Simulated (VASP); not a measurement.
# Which magnetic order does MnSb take?, part 4 of 5

Is MnSb a ferromagnet or an antiferromagnet at this level? The start is a cell from a database of measured crystal structures.

VASP 6.6.1, plane waves and PAW; the level of theory is named at each step.

Still holding for the runs below: The k-mesh is coarse for a metal.

So far, largest spin moment in the PAW sphere (μB): step 2 (relax in the ferromagnetic state, LDA, DFT+U) 3.59; step 4 (magnetic order, start order AFM 1, signs +-) 3.54. The relaxed cell has a = 4.035, c = 5.634 Å (conventional setting).

The database entry behind the starting cell differs from later determinations by our own check (a about 0.5 % long), so it need not match the best structure at ambient conditions.

### Step 5. No spin polarisation

This step: LDA, DFT+U (Mn d 2 eV), no spin polarisation; plane waves and PAW (Sb, Mn) (VASP 6.6.1).

A run without spin shows what magnetism as such gains.

The input, INCAR:

```
SYSTEM = MnSb
PREC = Accurate
ENCUT = 350
EDIFF = 1E-06
NELM = 150
ISMEAR = 0
SIGMA = 0.05
LREAL = .FALSE.
ALGO = Normal
GGA = CA
NBANDS = 18
LDAU = .TRUE.
LDAUTYPE = 2
LDAUL = -1 2
LDAUU = 0 2
LDAUJ = 0 0
LDAUPRINT = 1
LASPH = .TRUE.
LMAXMIX = 4
LORBIT = 11
LWAVE = .FALSE.
LCHARG = .FALSE.
AMIX = 0.2
BMIX = 1E-04
AMIX_MAG = 0.8
BMIX_MAG = 1E-04
```

The input, POSCAR:

```
MnSb
1.0
    4.0345557885      0.0000000000      0.0000000000
   -2.0172778942      3.4940278058      0.0000000000
    0.0000000000      0.0000000000      5.6339464125
Sb Mn
2 2
Direct
    0.6666666667      0.3333333333      0.7500000000
    0.3333333333      0.6666666667      0.2500000000
    0.0000000000      0.0000000000      0.5000000000
    0.0000000000      0.0000000000      0.0000000000
```

The input, KPOINTS:

```
Automatic mesh
0
Gamma
5 5 3
0 0 0
```

PAW data sets: Sb and Mn (LDA family, release 64).

On the command line:

```console
> mpirun -np 1 vasp_std
```

The log of the run:

```text
[... set-up lines as in an earlier step ...]
 entering main loop
       N       E                     dE             d eps       ncg     rms          rms(c)
DAV:   1     0.144318673775E+03    0.14432E+03   -0.70154E+03   360   0.930E+02
DAV:   2    -0.139856635852E+02   -0.15830E+03   -0.15300E+03   360   0.289E+02
DAV:   3    -0.253774184937E+02   -0.11392E+02   -0.10945E+02   598   0.824E+01
DAV:   4    -0.256912756724E+02   -0.31386E+00   -0.31123E+00   568   0.156E+01
DAV:   5    -0.256941832037E+02   -0.29075E-02   -0.28985E-02   520   0.146E+00    0.149E+01
DAV:   6    -0.241931363208E+02    0.15010E+01   -0.19793E+01   554   0.702E+01    0.732E+00
DAV:   7    -0.234430359036E+02    0.75010E+00   -0.33903E+00   562   0.324E+01    0.501E+00
DAV:   8    -0.233309508024E+02    0.11209E+00   -0.38538E-01   548   0.770E+00    0.192E+00
DAV:   9    -0.233214743496E+02    0.94765E-02   -0.10122E-01   502   0.342E+00    0.744E-01
DAV:  10    -0.233256929944E+02   -0.42186E-02   -0.10553E-02   550   0.134E+00    0.496E-01
DAV:  11    -0.233280552650E+02   -0.23623E-02   -0.12695E-02   450   0.964E-01    0.249E-01
DAV:  12    -0.233287234554E+02   -0.66819E-03   -0.25788E-03   600   0.419E-01    0.954E-02
DAV:  13    -0.233288855381E+02   -0.16208E-03   -0.77028E-04   560   0.153E-01    0.577E-02
DAV:  14    -0.233288958578E+02   -0.10320E-04   -0.61579E-05   476   0.755E-02    0.366E-02
DAV:  15    -0.233289018438E+02   -0.59860E-05   -0.22284E-05   496   0.339E-02    0.213E-02
DAV:  16    -0.233289087398E+02   -0.68960E-05   -0.45576E-05   488   0.459E-02    0.825E-03
DAV:  17    -0.233289084145E+02    0.32525E-06   -0.27608E-06   296   0.280E-02
   1 F= -.23328908E+02 E0= -.23325661E+02  d E =-.649443E-02
```

Elapsed: 12 s, on 1 MPI rank of Intel Xeon Platinum 8488C (Sapphire Rapids), shared host; peak memory 0.15 GiB.

OUTCAR, selected parts (step 5):

```text
   k-points           NKPTS =     10   k-points in BZ     NKDIM =     10   number of bands    NBANDS=     18

   NELECT =      24.0000    total number of electrons

atom =   3  type =  2  l = 2

 onsite density matrix

spin component  1

  0.5874  0.0000 -0.0000 -0.0761  0.0000
  0.0000  0.4271  0.0000  0.0000 -0.0761
 -0.0000  0.0000  0.5713  0.0000 -0.0000
 -0.0761  0.0000  0.0000  0.4271 -0.0000
  0.0000 -0.0761 -0.0000 -0.0000  0.5874

spin component  2

 occupancies and eigenvectors

  o =  0.3967  v =  0.1910 -0.7960  0.0000  0.4785 -0.3177  0.0000  0.0000  0.0000  0.0000  0.0000      0.0000  0.0000  0.0000  0.0000  0.0000  0.0000  0.0000  0.0000  0.0000  0.0000
  o =  0.3967  v =  0.0000  0.0000  0.0000  0.0000  0.0000  0.1910 -0.7960  0.0000  0.4785 -0.3177      0.0000  0.0000  0.0000  0.0000  0.0000  0.0000  0.0000  0.0000  0.0000  0.0000
  o =  0.3967  v = -0.3177 -0.4785 -0.0000 -0.7960 -0.1910  0.0000  0.0000  0.0000  0.0000  0.0000      0.0000  0.0000  0.0000  0.0000  0.0000  0.0000  0.0000  0.0000  0.0000  0.0000
  o =  0.3967  v =  0.0000  0.0000  0.0000  0.0000  0.0000 -0.3177 -0.4785 -0.0000 -0.7960 -0.1910      0.0000  0.0000  0.0000  0.0000  0.0000  0.0000  0.0000  0.0000  0.0000  0.0000
  o =  0.5713  v = -0.0000  0.0000 -1.0000  0.0000 -0.0000  0.0000  0.0000  0.0000  0.0000  0.0000      0.0000  0.0000  0.0000  0.0000  0.0000  0.0000  0.0000  0.0000  0.0000  0.0000
  o =  0.5713  v =  0.0000  0.0000  0.0000  0.0000  0.0000 -0.0000  0.0000 -1.0000  0.0000 -0.0000      0.0000  0.0000  0.0000  0.0000  0.0000  0.0000  0.0000  0.0000  0.0000  0.0000
  o =  0.6177  v =  0.0000  0.0000  0.0000  0.0000  0.0000  0.4785  0.3177 -0.0000 -0.1910 -0.7960      0.0000  0.0000  0.0000  0.0000  0.0000  0.0000  0.0000  0.0000  0.0000  0.0000
  o =  0.6177  v =  0.4785  0.3177 -0.0000 -0.1910 -0.7960  0.0000  0.0000  0.0000  0.0000  0.0000      0.0000  0.0000  0.0000  0.0000  0.0000  0.0000  0.0000  0.0000  0.0000  0.0000
  o =  0.6177  v =  0.7960 -0.1910 -0.0000 -0.3177  0.4785  0.0000  0.0000  0.0000  0.0000  0.0000      0.0000  0.0000  0.0000  0.0000  0.0000  0.0000  0.0000  0.0000  0.0000  0.0000
  o =  0.6177  v =  0.0000  0.0000  0.0000  0.0000  0.0000  0.7960 -0.1910 -0.0000 -0.3177  0.4785      0.0000  0.0000  0.0000  0.0000  0.0000  0.0000  0.0000  0.0000  0.0000  0.0000

atom =   4  type =  2  l = 2

 onsite density matrix

spin component  1

  0.5874 -0.0000 -0.0000  0.0761  0.0000
 -0.0000  0.4271 -0.0000  0.0000  0.0761
 -0.0000 -0.0000  0.5713 -0.0000 -0.0000
  0.0761  0.0000 -0.0000  0.4271  0.0000
  0.0000  0.0761 -0.0000  0.0000  0.5874

spin component  2

 occupancies and eigenvectors

  o =  0.3967  v =  0.1910  0.7960  0.0000 -0.4785 -0.3177  0.0000  0.0000  0.0000  0.0000  0.0000      0.0000  0.0000  0.0000  0.0000  0.0000  0.0000  0.0000  0.0000  0.0000  0.0000
  o =  0.3967  v =  0.0000  0.0000  0.0000  0.0000  0.0000  0.1910  0.7960  0.0000 -0.4785 -0.3177      0.0000  0.0000  0.0000  0.0000  0.0000  0.0000  0.0000  0.0000  0.0000  0.0000
  o =  0.3967  v = -0.3177  0.4785 -0.0000  0.7960 -0.1910  0.0000  0.0000  0.0000  0.0000  0.0000      0.0000  0.0000  0.0000  0.0000  0.0000  0.0000  0.0000  0.0000  0.0000  0.0000
  o =  0.3967  v =  0.0000  0.0000  0.0000  0.0000  0.0000 -0.3177  0.4785 -0.0000  0.7960 -0.1910      0.0000  0.0000  0.0000  0.0000  0.0000  0.0000  0.0000  0.0000  0.0000  0.0000
  o =  0.5713  v = -0.0000 -0.0000 -1.0000 -0.0000 -0.0000  0.0000  0.0000  0.0000  0.0000  0.0000      0.0000  0.0000  0.0000  0.0000  0.0000  0.0000  0.0000  0.0000  0.0000  0.0000
  o =  0.5713  v =  0.0000  0.0000  0.0000  0.0000  0.0000 -0.0000 -0.0000 -1.0000 -0.0000 -0.0000      0.0000  0.0000  0.0000  0.0000  0.0000  0.0000  0.0000  0.0000  0.0000  0.0000
  o =  0.6177  v =  0.0000  0.0000  0.0000  0.0000  0.0000  0.4785 -0.3177 -0.0000  0.1910 -0.7960      0.0000  0.0000  0.0000  0.0000  0.0000  0.0000  0.0000  0.0000  0.0000  0.0000
  o =  0.6177  v =  0.4785 -0.3177 -0.0000  0.1910 -0.7960  0.0000  0.0000  0.0000  0.0000  0.0000      0.0000  0.0000  0.0000  0.0000  0.0000  0.0000  0.0000  0.0000  0.0000  0.0000
  o =  0.6177  v =  0.7960  0.1910 -0.0000  0.3177  0.4785  0.0000  0.0000  0.0000  0.0000  0.0000      0.0000  0.0000  0.0000  0.0000  0.0000  0.0000  0.0000  0.0000  0.0000  0.0000
  o =  0.6177  v =  0.0000  0.0000  0.0000  0.0000  0.0000  0.7960  0.1910 -0.0000  0.3177  0.4785      0.0000  0.0000  0.0000  0.0000  0.0000  0.0000  0.0000  0.0000  0.0000  0.0000

 E-fermi :   6.9747

 k-point     1 :       0.0000    0.0000    0.0000
  band No.  band energies     occupation
    ...
      6       5.0851      2.00000
      7       5.8961      2.00000
      8       5.8961      2.00000
      9       6.4224      2.00000
     10       6.4224      2.00000
     11       7.2514      0.00000
     12       7.2514      0.00000
     13       8.1560      0.00000
     14       8.1560      0.00000
     15       8.3334      0.00000
    ...

 k-point     2 :       0.2000   -0.0000    0.0000
  band No.  band energies     occupation
    ...
      7       5.4079      2.00000
      8       5.5672      2.00000
      9       5.9311      2.00000
     10       6.5607      2.00000
     11       6.9297      1.79638
     12       7.1621      0.00000
     13       7.2488      0.00000
     14       7.5868      0.00000
     15       8.1514      0.00000
     16       9.2870      0.00000
    ...

  Total       -7.2287329     -7.2287329    -13.1689370     -0.0000000     -0.0000000      0.0000000
  in kB     -145.8270080   -145.8270080   -265.6602072     -0.0000000     -0.0000000      0.0000000
  external PRESSURE =    -185.7714077 kB  Pullay stress =       0.0000000 kB

 POSITION                                       TOTAL-FORCE (eV/Angst)
 -----------------------------------------------------------------------------------
      2.01728      1.16468      4.22546        -0.000000      0.000000      0.000000
     -0.00000      2.32935      1.40849         0.000000     -0.000000      0.000000
      0.00000      0.00000      2.81697        -0.000000      0.000000      0.000000
      0.00000      0.00000      0.00000         0.000000      0.000000      0.000000
 -----------------------------------------------------------------------------------
    total drift:                                0.000000     -0.000000      0.000000

  FREE ENERGIE OF THE ION-ELECTRON SYSTEM (eV)
  ---------------------------------------------------
  free  energy   TOTEN  =       -23.3289084145 eV

  energy  without entropy=      -23.3224139855  energy(sigma->0) =      -23.32566120

[... 8 parts as in an earlier step ...]

[... 7 further parts left out ...]
```

This run has no spin polarisation, although Mn can carry a moment. A U on the itinerant d states of such a compound is hard to justify; it moves the bands at the Fermi level.

Numbers from this step:

```yaml
electronic_cycles: 17
free_energy_toten: -23.33 eV
energy_at_zero_smearing: -23.33 eV
fermi_energy: 6.975 eV
```

Energy at zero smearing: -23.32566 eV.

### Step 6. Summary

This step: collinear magnetic orders, LDA, DFT+U (Mn d 2 eV); plane waves and PAW (VASP 6.6.1).

Derived from the runs above.

This step gave:

```yaml
mean_moment_in_the_lowest_run: 3.592 μB
nearest_neighbour_exchange: 55.15 meV
```

Orders, by row:

```
order  signs  energy above the lowest (meV/magnetic atom)  total moment (μB)  mean moment on carriers (μB)  gap on the mesh (eV)  signs at the end, of the atoms given a moment
   fm     ++                                            0              7.093                         3.592                     0                                             ++
afm 1     +-                                        110.3                  0                         3.537                     0                                             +-
   nm                                                1482                  0                             0                     0                                              -
```

E = E0 - sum over pairs, each once, of J e_i.e_j with unit vectors; J > 0 favours parallel moments; fitted to the orders that kept their signs. Exchange, by row:

```
 pair  distance in the start cell (Å)  J (meV)
Mn-Mn                            2.89    55.15
```

(Continued in part 5 of 5.)

[Lines on the potential files, build, host, timing and source positions are cut from VASP's logs without a mark.]

[Logs are printed without paths, hosts, clocks, repeated set-up lines and the standing remarks that a program may print on its own settings, such as how far it seeks lower states.]

[Hosts, paths, dates, database ids (printed as entryN), source tags and the programs' standing remarks are cut or masked in the printed files.]

[Runs that stopped without an error message from VASP are left out.]

[In band tables of VASP the shares of atoms and orbitals are scaled to a sum of 1 inside the atoms' spheres.]
